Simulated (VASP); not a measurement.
# ZnAg (Pm-3m) in VASP: single point with PBEsol

Aim: the single point of ZnAg with PBEsol.

All numbers are computed with VASP 6.6.1; they aren't measurements. Logs are shortened: lines on timing, memory, paths and dates and some standing lists are left out, and cuts for length are marked.

**1. The cell of the first run**

Symmetry: Pm-3m, No. 221, cubic system. Conventional cell: a = 3.156 Å, b = 3.156 Å, c = 3.156 Å, α = 90.00°, β = 90.00°, γ = 90.00°. Zn (site symmetry m-3m) has 8 Ag at 2.73 Å and 6 Zn at 3.16 Å within 3.6 Å. Ag (site symmetry m-3m) has 8 Zn at 2.73 Å and 6 Ag at 3.16 Å within 3.6 Å.

**2. Single point, PBEsol**

INCAR reads:

```
SYSTEM = ZnAg
PREC = Accurate ; ENCUT = 500
EDIFF = 1E-6 ; ISMEAR = 0
SIGMA = 0.1 ; LREAL = .FALSE.
LASPH = .TRUE. ; NELM = 120
ALGO = Normal ; ISIF = 2
LWAVE = .FALSE. ; LCHARG = .FALSE.
GGA = PS ; NBANDS = 18
GGA_COMPAT = .FALSE.
```

KPOINTS reads:

```
regular mesh
0
G
  6 6 6
  0 0 0
```

POSCAR reads:

```
ZnAg
1.0
    3.1560000000      0.0000000000      0.0000000000
    0.0000000000      3.1560000000      0.0000000000
    0.0000000000      0.0000000000      3.1560000000
Zn Ag
1 1
Direct
    0.5000000000      0.5000000000      0.5000000000
    0.0000000000      0.0000000000      0.0000000000
```

Potentials or basis: VASP PAW PBE potentials, release 64 (Zn, Ag).

Command:

```sh
$ cat potpaw_PBE.64/Zn/POTCAR potpaw_PBE.64/Ag/POTCAR > POTCAR
$ mpirun -np 1 vasp_std > vasp.out
```

OUTCAR:

```text
SYSTEM = ZnAg
   PREC = Accurate
   ENCUT = 500
   EDIFF = 1E-6
   ISMEAR = 0
   LREAL = .FALSE.
   LASPH = .TRUE.
   NELM = 120
   ISIF = 2
   GGA = PS

 ion  position               nearest neighbor table
   1  0.500  0.500  0.500-   2 2.73   2 2.73   2 2.73   2 2.73   2 2.73   2 2.73   2 2.73   2 2.73

   2  0.000  0.000  0.000-   1 2.73   1 2.73   1 2.73   1 2.73   1 2.73   1 2.73   1 2.73   1 2.73

  LATTYP: Found a simple cubic cell.
 ALAT       =     3.1560000000

  Lattice vectors:

 A1 = (   3.1560000000,   0.0000000000,   0.0000000000)
 A2 = (   0.0000000000,   3.1560000000,   0.0000000000)
 A3 = (   0.0000000000,   0.0000000000,   3.1560000000)

Analysis of symmetry for initial positions (statically):
=====================================================================
 Subroutine PRICEL returns:
 Original cell was already a primitive cell.

 Routine SETGRP: Setting up the symmetry group for a
 simple cubic supercell.

 Subroutine GETGRP returns: Found 48 space group operations
 (whereof 48 operations were pure point group operations)
 out of a pool of 48 trial point group operations.

The static configuration has the point symmetry O_h .

Analysis of symmetry for dynamics (positions and initial velocities):
=====================================================================
 Subroutine PRICEL returns:
 Original cell was already a primitive cell.

 Routine SETGRP: Setting up the symmetry group for a
 simple cubic supercell.

 Subroutine GETGRP returns: Found 48 space group operations
 (whereof 48 operations were pure point group operations)
 out of a pool of 48 trial point group operations.

The dynamic configuration has the point symmetry O_h .

 Subroutine INISYM returns: Found 48 space group operations
 (whereof 48 operations are pure point group operations),
 and found     1 'primitive' translations

----------------------------------------------------------------------------------------

                                     Primitive cell

  volume of cell :      31.4348

  direct lattice vectors                    reciprocal lattice vectors
     3.156000000  0.000000000  0.000000000     0.316856781  0.000000000  0.000000000
     0.000000000  3.156000000  0.000000000     0.000000000  0.316856781  0.000000000
     0.000000000  0.000000000  3.156000000     0.000000000  0.000000000  0.316856781

  length of vectors
     3.156000000  3.156000000  3.156000000     0.316856781  0.316856781  0.316856781

[... 74 lines left out ...]
   NELM   =    120;   NELMIN=  2; NELMDL= -5     # of ELM steps
   EDIFF  = 0.1E-05   stopping-criterion for ELM
   LREAL  =      F    real-space projection
   EDIFFG = 0.1E-04   stopping-criterion for IOM
   NSW    =      0    number of steps for IOM
   IBRION =     -1    ionic relax: 0-MD 1-quasi-New 2-CG
   NFREE  =      0    steps in history (QN), initial steepest desc. (CG)
   ISIF   =      2    stress and relaxation
   ISYM   =      2    0-nonsym 1-usesym 2-fastsym
   POTIM  = 0.5000    time-step for ionic-motion
   TEBEG  =    0.0;   TEEND  =   0.0 temperature during run
   PSTRESS=    0.0 pullay stress
   NELECT =      23.0000    total number of electrons
   NUPDOWN=      -1.0000    fix difference up-down
   EMIN   =  10.00;   EMAX   =-10.00  energy-range for DOS
   EFERMI =   0.00;   METHOD = LEGACY
   ISMEAR =     0;   SIGMA  =   0.10  broadening in eV -4-tet -1-fermi 0-gaus
   EFERMI_NEDOS =   21; number of points for ismear=-14 and -15
   IALGO  =     38    algorithm
   IMIX   =      4    mixing-type and parameters
     AMIX     =   0.40;   BMIX     =  1.00
     AMIX_MAG =   1.60;   BMIX_MAG =  1.00
  volume/ion in A,a.u.               =      15.72       106.07
  Fermi-wavevector in a.u.,A,eV,Ry     =   1.475187  2.787699 29.608687  2.176177
  Thomas-Fermi vector in A             =   2.589867
   LORBIT       =      0    0 simple, 1 ext, 2 COOP (PROOUT), +10 PAW based schemes
   GGA     = PS    functional components
   LHFCALC =     F    Hartree Fock is set to
   AEXX    =    0.0000 exact exchange contribution
   IVDW    =     0    specifies the selected vdW correction
   LEPSILON=     F    determine dielectric tensor
   LRPA    =     F    only Hartree local field effects (RPA)
 non-spin polarized calculation
 Gauss-broadening in eV      SIGMA  =   0.10
  energy-cutoff  :      500.00
  volume of cell :       31.43
 maximum number of plane-waves:       840
 NGX is ok and might be reduce to    24
   NGX = 11   NGY = 11   NGZ = 11

 number of electron      23.0000018 magnetization

 Free energy of the ion-electron system (eV)
  ---------------------------------------------------
  ext. energy  EPLUGINS =         0.00000000
  ---------------------------------------------------
  free energy    TOTEN  =        -4.93748730 eV

  energy without entropy =       -4.93169133  energy(sigma->0) =       -4.93458932

 E-fermi :   6.1855     XC(G=0): -12.2410

 val. band max:        6.1283977519   @ k =   0.5000   0.3333   0.3333
 cond. band min:       6.2384635726   @ k =   0.3333   0.3333   0.0000
 fundamental gap:      0.1100658207
 Fermi energy:         6.1855157296

 k-point     1 :       0.0000    0.0000    0.0000
  band No.  band energies     occupation
      1      -3.3050      2.00000
      2      -1.6937      2.00000
      3      -1.6937      2.00000
      4      -1.0941      2.00000
      5      -1.0941      2.00000
      6      -1.0941      2.00000
[... 397 lines left out ...]
      5      -0.7855      2.00000
      6      -0.0307      2.00000
[... 10 lines left out ...]
     17      10.8957      0.00000
     18      12.4513      0.00000

------------------------ aborting loop because EDIFF is reached ----------------------------------------

  FORCE on cell =-STRESS in cart. coord.  units (eV):
  Direction    XX          YY          ZZ          XY          YZ          ZX
  --------------------------------------------------------------------------------------
  -------------------------------------------------------------------------------------
  Total       -0.6058091     -0.6058091     -0.6058091      0.0000000      0.0000000      0.0000000
  in kB      -30.8770209    -30.8770209    -30.8770209      0.0000000      0.0000000      0.0000000
  external PRESSURE =     -30.8770209 kB  Pullay stress =       0.0000000 kB

 VOLUME and BASIS-vectors are now :
 -----------------------------------------------------------------------------
  energy-cutoff  :      500.00
  volume of cell :       31.43
      direct lattice vectors                 reciprocal lattice vectors
     3.156000000  0.000000000  0.000000000     0.316856781  0.000000000  0.000000000
     0.000000000  3.156000000  0.000000000     0.000000000  0.316856781  0.000000000
     0.000000000  0.000000000  3.156000000     0.000000000  0.000000000  0.316856781

 POSITION                                       TOTAL-FORCE (eV/Angst)
 -----------------------------------------------------------------------------------
      1.57800      1.57800      1.57800         0.000000      0.000000      0.000000
      0.00000      0.00000      0.00000         0.000000      0.000000      0.000000
 -----------------------------------------------------------------------------------
    total drift:                                0.000000      0.000000     -0.000000

  FREE ENERGIE OF THE ION-ELECTRON SYSTEM (eV)
  ---------------------------------------------------
  free  energy   TOTEN  =        -4.9374873033 eV

  energy  without entropy=       -4.9316913308  energy(sigma->0) =       -4.93458932
```

OSZICAR:

```text
N       E                     dE             d eps       ncg     rms          rms(c)
DAV:   1     0.127090701013E+03    0.12709E+03   -0.11161E+04   728   0.163E+03
DAV:   2    -0.639916984901E+00   -0.12773E+03   -0.12226E+03   720   0.303E+02
DAV:   3    -0.550087202440E+01   -0.48610E+01   -0.48352E+01   788   0.672E+01
DAV:   4    -0.553700586956E+01   -0.36134E-01   -0.36125E-01   790   0.525E+00
DAV:   5    -0.553736512127E+01   -0.35925E-03   -0.35925E-03   782   0.539E-01    0.674E+00
DAV:   6    -0.496881887261E+01    0.56855E+00   -0.21361E+00   760   0.181E+01    0.429E+00
DAV:   7    -0.494822197702E+01    0.20597E-01   -0.35649E-02   852   0.422E+00    0.242E+00
DAV:   8    -0.493757291138E+01    0.10649E-01   -0.78387E-03   752   0.938E-01    0.161E-01
DAV:   9    -0.493748097398E+01    0.91937E-04   -0.18741E-04   948   0.305E-01    0.479E-02
DAV:  10    -0.493748940124E+01   -0.84273E-05   -0.47348E-05   904   0.792E-02    0.998E-03
DAV:  11    -0.493748734892E+01    0.20523E-05   -0.82795E-06   756   0.359E-02    0.330E-03
DAV:  12    -0.493748730331E+01    0.45613E-07   -0.89565E-08   382   0.367E-03
   1 F= -.49374873E+01 E0= -.49345893E+01  d E =-.579597E-02
```

stdout:

```text
POSCAR found type information on POSCAR ZnAg
 POSCAR found :  2 types and       2 ions
 scaLAPACK will be used
 -----------------------------------------------------------------------------
|                                                                             |
|                                                                             |
|     You enforced a specific xc type in the INCAR file but a different       |
|     I HOPE YOU KNOW WHAT YOU ARE DOING!                                     |
|                                                                             |
 -----------------------------------------------------------------------------

 LDA part: xc-table for (Slater+PW92), standard interpolation
 POSCAR, INCAR and KPOINTS ok, starting setup
 FFT: planning ... GRIDC
 FFT: planning ... GRID_SOFT
 FFT: planning ... GRID
 WAVECAR not read
 entering main loop
```

Run time: 6.8 s. Hardware: 1 thread of AMD EPYC 7R13 (Zen 3), shared host; peak memory 0.11 GiB.

What came out:

* Free energy: -4.9375 eV
* Pressure: -3.1 GPa
* Band gap on the k mesh: zero (an odd number of electrons rules out a gap without spin polarisation)

Levels at points of the mesh, in eV from the Fermi level:
| k point | band 9 | band 10 | band 11 | band 12 | band 13 | band 14 |
| --- | --- | --- | --- | --- | --- | --- |
| (0.00, 0.00, 0.00) | -4.32 | -4.32 | -4.32 | 5.30 | 5.30 | 5.30 |
| (0.50, 0.00, 0.00) | -5.13 | -5.13 | -4.46 | -2.64 | 10.47 | 10.47 |
| (0.50, 0.50, 0.00) | -4.51 | -3.97 | -1.64 | -1.64 | 1.40 | 2.19 |
| (0.50, 0.50, 0.50) | -3.94 | -3.94 | 1.66 | 4.07 | 4.07 | 4.07 |

Caveat: the cell stands under tension; the PAW data sets were made with another functional, which shifts forces and pressure a little.

The gap in the log of VASP goes by the Fermi energy; the results here count the filled bands.